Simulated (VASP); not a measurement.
# Li2Pd (P6/mmm) in VASP: further runs

One crystal, Li2Pd, is run at these levels: r2SCAN; tasks: single point.

Everything below comes from runs of VASP 6.6.1. Logs are shortened: lines on timing, memory, paths and dates and some standing lists are left out, and cuts for length are marked.

**1. Starting point**

The structure is hexagonal, space group P6/mmm (No. 191). The conventional cell has a = 4.222 Å, b = 4.222 Å, c = 2.724 Å, α = 90.00°, β = 90.00°, γ = 120.00°. Li (site symmetry -6m2) is surrounded by 5 Li at 2.44 to 2.72 Å and 6 Pd at 2.79 Å. Pd (site symmetry 6/mmm) is surrounded by 2 Pd at 2.72 Å and 12 Li at 2.79 Å.

**2. Single point, r2SCAN**

Input file POSCAR:

```
Li2Pd
1.0
    4.2220000000      0.0000000000      0.0000000000
   -2.1110000000      3.6563600000      0.0000000000
    0.0000000000      0.0000000000      2.7240000000
Li Pd
2 1
Direct
    0.3333333333      0.6666666667      0.5000000000
    0.6666666667      0.3333333333      0.5000000000
    0.0000000000      0.0000000000      0.0000000000
```

Input file INCAR.step1:

```
PREC     = Accurate       # precision mode
ENCUT    = 520            # plane-wave cutoff, eV
ISMEAR   = -1             # smearing method
SIGMA    = 0.15           # smearing width, eV
LREAL    = F              # projectors in reciprocal space
LASPH    = T              # aspherical terms in the spheres
NELM     = 100            # most SCF steps
NBANDS   = 15             # bands
GGA      = PE             # functional
ALGO     = Normal         # electronic algorithm
EDIFF    = 1E-4           # SCF threshold, eV
LWAVE    = T              # write WAVECAR
LCHARG   = F              # write CHGCAR
```

Input file INCAR.step2:

```
PREC     = Accurate       # precision mode
ENCUT    = 520            # plane-wave cutoff, eV
EDIFF    = 1E-6           # SCF threshold, eV
ISMEAR   = -1             # smearing method
SIGMA    = 0.15           # smearing width, eV
LREAL    = F              # projectors in reciprocal space
LASPH    = T              # aspherical terms in the spheres
NELM     = 100            # most SCF steps
ALGO     = Normal         # electronic algorithm
ISIF     = 2              # what is computed and relaxed
LWAVE    = F              # write WAVECAR
LCHARG   = T              # write CHGCAR
METAGGA  = R2SCAN         # meta-GGA
LMIXTAU  = T            
LELF     = T              # ELF
LVHAR    = T            
NBANDS   = 15             # bands
ISTART   = 1
```

Input file KPOINTS:

```
Automatic mesh
0
Gamma
  6 6 8
```

Potentials or basis: VASP PAW PBE potentials, release 64 (Li_sv, Pd).

Command:

```
cat potpaw_PBE.64/Li_sv/POTCAR potpaw_PBE.64/Pd/POTCAR > POTCAR
cp INCAR.step1 INCAR
mpirun -np 1 vasp_std > vasp.out
cp INCAR.step2 INCAR
mpirun -np 1 vasp_std > vasp.out
```

OUTCAR:

```text
PREC = Accurate
   ENCUT = 520
   EDIFF = 1E-6
   ISMEAR = -1
   LREAL = F
   LASPH = T
   NELM = 100
   ISIF = 2
   METAGGA = R2SCAN
   ISTART = 1

 ion  position               nearest neighbor table
   1  0.333  0.667  0.500-   2 2.44   2 2.44   2 2.44   3 2.79   3 2.79   3 2.79   3 2.79   3 2.79
                             3 2.79
   2  0.667  0.333  0.500-   1 2.44   1 2.44   1 2.44   3 2.79   3 2.79   3 2.79   3 2.79   3 2.79
                             3 2.79
   3  0.000  0.000  0.000-   1 2.79   2 2.79   1 2.79   2 2.79   2 2.79   2 2.79   1 2.79   1 2.79
                             2 2.79   2 2.79   1 2.79   1 2.79

  LATTYP: Found a hexagonal cell.
 ALAT       =     4.2220000000
 C/A-ratio  =     0.6451918522

  Lattice vectors:

 A1 = (   4.2220000000,   0.0000000000,   0.0000000000)
 A2 = (  -2.1110000000,   3.6563600000,   0.0000000000)
 A3 = (   0.0000000000,   0.0000000000,   2.7240000000)

Analysis of symmetry for initial positions (statically):
=====================================================================
 Subroutine PRICEL returns:
 Original cell was already a primitive cell.

 Routine SETGRP: Setting up the symmetry group for a
 hexagonal supercell.

 Subroutine GETGRP returns: Found 24 space group operations
 (whereof 24 operations were pure point group operations)
 out of a pool of 24 trial point group operations.

The static configuration has the point symmetry D_6h.

Analysis of symmetry for dynamics (positions and initial velocities):
=====================================================================
 Subroutine PRICEL returns:
 Original cell was already a primitive cell.

 Routine SETGRP: Setting up the symmetry group for a
 hexagonal supercell.

 Subroutine GETGRP returns: Found 24 space group operations
 (whereof 24 operations were pure point group operations)
 out of a pool of 24 trial point group operations.

The dynamic configuration has the point symmetry D_6h.

 Subroutine INISYM returns: Found 24 space group operations
 (whereof 24 operations are pure point group operations),
 and found     1 'primitive' translations

----------------------------------------------------------------------------------------

                                     Primitive cell

  volume of cell :      42.0508

  direct lattice vectors                    reciprocal lattice vectors
     4.222000000  0.000000000  0.000000000     0.236854571  0.136748023  0.000000000
    -2.111000000  3.656360000  0.000000000     0.000000000  0.273496045  0.000000000
     0.000000000  0.000000000  2.724000000     0.000000000  0.000000000  0.367107195

  length of vectors
     4.222000000  4.222000645  2.724000000     0.273496087  0.273496045  0.367107195

  position of ions in fractional coordinates (direct lattice)
     0.333333333  0.666666667  0.500000000
     0.666666667  0.333333333  0.500000000
     0.000000000  0.000000000  0.000000000

  ion indices of the primitive-cell ions
   primitive index   ion index
                 1           1
                 2           2
                 3           3

----------------------------------------------------------------------------------------

 KPOINTS: Automatic mesh

Automatic generation of k-mesh.
 Grid dimensions read from file:
 generate k-points for:    6    6    8

 Generating k-lattice:

  Cartesian coordinates                     Fractional coordinates (reciprocal lattice)
     0.039475762  0.022791337  0.000000000     0.166666667  0.000000000  0.000000000
     0.000000000  0.045582674  0.000000000     0.000000000  0.166666667  0.000000000
     0.000000000  0.000000000  0.045888399     0.000000000  0.000000000  0.125000000

  Length of vectors
     0.045582681  0.045582674  0.045888399

  Shift w.r.t. Gamma in fractional coordinates (k-lattice)
     0.000000000  0.000000000  0.000000000

 Subroutine IBZKPT returns following result:
 ===========================================

 Found     35 irreducible k-points:

 Following reciprocal coordinates:
            Coordinates               Weight
  0.000000  0.000000  0.000000      1.000000
  0.166667  0.000000  0.000000      6.000000
  0.333333  0.000000  0.000000      6.000000
  0.500000  0.000000  0.000000      3.000000
  0.166667  0.166667  0.000000      6.000000
  0.333333  0.166667  0.000000     12.000000
[... 16 lines left out ...]
  0.166667  0.000000  0.375000     12.000000
  0.333333  0.000000  0.375000     12.000000
 [... further k-points ...]
   k-points           NKPTS =     35   k-points in BZ     NKDIM =     35   number of bands    NBANDS=     15
   number of dos      NEDOS =    301   number of ions     NIONS =      3
   total plane-waves  NPLWV =  20480
   dimension x,y,z NGX =    32 NGY =   32 NGZ =   20
   dimension x,y,z NGXF=    64 NGYF=   64 NGZF=   40
   ions per type =               2   1
   NGX,Y,Z   is equivalent  to a cutoff of  12.60, 12.60, 12.21 a.u.
   NGXF,Y,Z  is equivalent  to a cutoff of  25.20, 25.20, 24.41 a.u.
 SYSTEM =  unknown system
   PREC   = accura    normal or accurate (medium, high low for compatibility)
   ISTART =      1    job   : 0-new  1-cont  2-samecut
   ICHARG =      0    charge: 1-file 2-atom 10-const
   ISPIN  =      1    spin polarized calculation?
   LNONCOLLINEAR =      F non collinear calculations
   LSORBIT =      F    spin-orbit coupling
   LASPH  =      T    aspherical Exc in radial PAW
   ENCUT  =  520.0 eV  38.22 Ry    6.18 a.u.   7.85  7.85  5.06*2*pi/ulx,y,z
   NELM   =    100;   NELMIN=  2; NELMDL=  0     # of ELM steps
   EDIFF  = 0.1E-05   stopping-criterion for ELM
   LREAL  =      F    real-space projection
   EDIFFG = 0.1E-04   stopping-criterion for IOM
   NSW    =      0    number of steps for IOM
   IBRION =     -1    ionic relax: 0-MD 1-quasi-New 2-CG
   NFREE  =      0    steps in history (QN), initial steepest desc. (CG)
   ISIF   =      2    stress and relaxation
   ISYM   =      2    0-nonsym 1-usesym 2-fastsym
   POTIM  = 0.5000    time-step for ionic-motion
   TEBEG  =    0.0;   TEEND  =   0.0 temperature during run
   PSTRESS=    0.0 pullay stress
   NELECT =      16.0000    total number of electrons
   NUPDOWN=      -1.0000    fix difference up-down
   EMIN   =  10.00;   EMAX   =-10.00  energy-range for DOS
   EFERMI =   0.00;   METHOD = LEGACY
   ISMEAR =    -1;   SIGMA  =   0.15  broadening in eV -4-tet -1-fermi 0-gaus
   EFERMI_NEDOS =   21; number of points for ismear=-14 and -15
   IALGO  =     38    algorithm
   IMIX   =      4    mixing-type and parameters
     AMIX     =   0.40;   BMIX     =  1.00
     AMIX_MAG =   1.60;   BMIX_MAG =  1.00
  volume/ion in A,a.u.               =      14.02        94.59
  Fermi-wavevector in a.u.,A,eV,Ry     =   1.186288  2.241759 19.147190  1.407279
  Thomas-Fermi vector in A             =   2.322464
   LORBIT       =      0    0 simple, 1 ext, 2 COOP (PROOUT), +10 PAW based schemes
   METAGGA = R2SCAN    functional components
   LHFCALC =     F    Hartree Fock is set to
   AEXX    =    0.0000 exact exchange contribution
   IVDW    =     0    specifies the selected vdW correction
   LEPSILON=     F    determine dielectric tensor
   LRPA    =     F    only Hartree local field effects (RPA)
 non-spin polarized calculation
  energy-cutoff  :      520.00
  volume of cell :       42.05
 maximum number of plane-waves:      1150
 NGX is ok and might be reduce to    32
   NGX = 15   NGY = 15   NGZ = 11

 number of electron      15.9999996 magnetization

 Free energy of the ion-electron system (eV)
  ---------------------------------------------------
  ext. energy  EPLUGINS =         0.00000000
  ---------------------------------------------------
  free energy    TOTEN  =       -28.81309646 eV

  energy without entropy =      -28.75809781  energy(sigma->0) =      -28.78559714

 E-fermi :   4.3845     XC(G=0): -10.5330

 val. band max:        4.3673792053   @ k =   0.5000   0.0000   0.3750
 cond. band min:       4.4255632561   @ k =   0.5000   0.0000   0.2500
 fundamental gap:      0.0581840507
 Fermi energy:         4.3844948787

 k-point     1 :       0.0000    0.0000    0.0000
  band No.  band energies     occupation
      1     -43.0753      2.00000
      2     -42.9817      2.00000
      3      -0.9277      2.00000
      4       0.7294      2.00000
      5       1.4009      2.00000
      6       1.4010      2.00000
      7       3.3496      1.99798
      8       3.3496      1.99798
      9       8.8443      0.00000
     10       8.8444      0.00000
     11      10.5213      0.00000
     12      10.5217      0.00000
     13      14.3616      0.00000
     14      15.4950      0.00000
     15      16.7915      0.00000

 k-point     2 :       0.1667    0.0000    0.0000
  band No.  band energies     occupation
      1     -43.0696      2.00000
      2     -42.9873      2.00000
      3      -0.7103      2.00000
      4       0.7851      2.00000
      5       1.3993      2.00000
      6       1.5566      2.00000
      7       3.3268      1.99827
      8       3.3450      1.99805
      9       6.9432      0.00000
     10       7.4904      0.00000
     11      11.5632      0.00000
     12      12.2915      0.00000
     13      15.0220      0.00000
     14      16.6070      0.00000
     15      17.2107      0.00000
[... 365 lines left out ...]
      3       1.0551      2.00000
      4       1.3542      2.00000
      5       1.3954      2.00000
      6       2.0827      2.00000
      7       2.2188      2.00000
      8       3.6885      1.98087
      9       8.0280      0.00000
     10      10.6045      0.00000
     11      10.8848      0.00000
     12      12.8465      0.00000
     13      13.4631      0.00000
     14      14.2307      0.00000
     15      17.5285      0.00000

 k-point    24 :       0.3333    0.0000    0.3750
  band No.  band energies     occupation
      1     -43.0359      2.00000
      2     -42.9843      2.00000
      3       1.0707      2.00000
      4       1.2522      2.00000
      5       1.6558      2.00000
      6       2.4321      2.00000
      7       2.4356      2.00000
      8       3.8492      1.94515
      9       6.5746      0.00000
     10      10.0369      0.00000
     11      10.1100      0.00000
     12      12.6536      0.00000
     13      13.4889      0.00000
     14      14.9662      0.00000
     15      16.8547      0.00000

 [... further k-points ...]

------------------------ aborting loop because EDIFF is reached ----------------------------------------

  FORCE on cell =-STRESS in cart. coord.  units (eV):
  Direction    XX          YY          ZZ          XY          YZ          ZX
  --------------------------------------------------------------------------------------
  -------------------------------------------------------------------------------------
  Total       -0.2908434     -0.2908435     -0.4000814      0.0000000     -0.0000000      0.0000000
  in kB      -11.0814226    -11.0814271    -15.2434975      0.0000000     -0.0000000      0.0000000
  external PRESSURE =     -12.4687824 kB  Pullay stress =       0.0000000 kB

 VOLUME and BASIS-vectors are now :
 -----------------------------------------------------------------------------
  energy-cutoff  :      520.00
  volume of cell :       42.05
      direct lattice vectors                 reciprocal lattice vectors
     4.222000000  0.000000000  0.000000000     0.236854571  0.136748023  0.000000000
    -2.111000000  3.656360000  0.000000000     0.000000000  0.273496045  0.000000000
     0.000000000  0.000000000  2.724000000     0.000000000  0.000000000  0.367107195

 POSITION                                       TOTAL-FORCE (eV/Angst)
 -----------------------------------------------------------------------------------
     -0.00000      2.43757      1.36200         0.000000      0.000000     -0.000000
      2.11100      1.21879      1.36200         0.000000      0.000000      0.000000
      0.00000      0.00000      0.00000        -0.000000      0.000000      0.000000
 -----------------------------------------------------------------------------------
    total drift:                                0.000000     -0.000000     -0.000000

  FREE ENERGIE OF THE ION-ELECTRON SYSTEM (eV)
  ---------------------------------------------------
  free  energy   TOTEN  =       -28.8130964615 eV

  energy  without entropy=      -28.7580978138  energy(sigma->0) =      -28.78559714
```

It took 27 s on 1 thread of Intel Xeon 6975P-C (Granite Rapids), shared host; peak memory 0.17 GiB.

Results:

* Free energy: -28.8131 eV
* Band gap on the k mesh: none (metal or under the smearing width)

Caveat: the cutoff is under 1.25 times the usual one of these potentials, so pressure, stress and relaxed cells hold a basis-set (Pulay) error; the PAW data sets were made with another functional, which shifts forces and pressure a little.

[end of part 1 of 2]
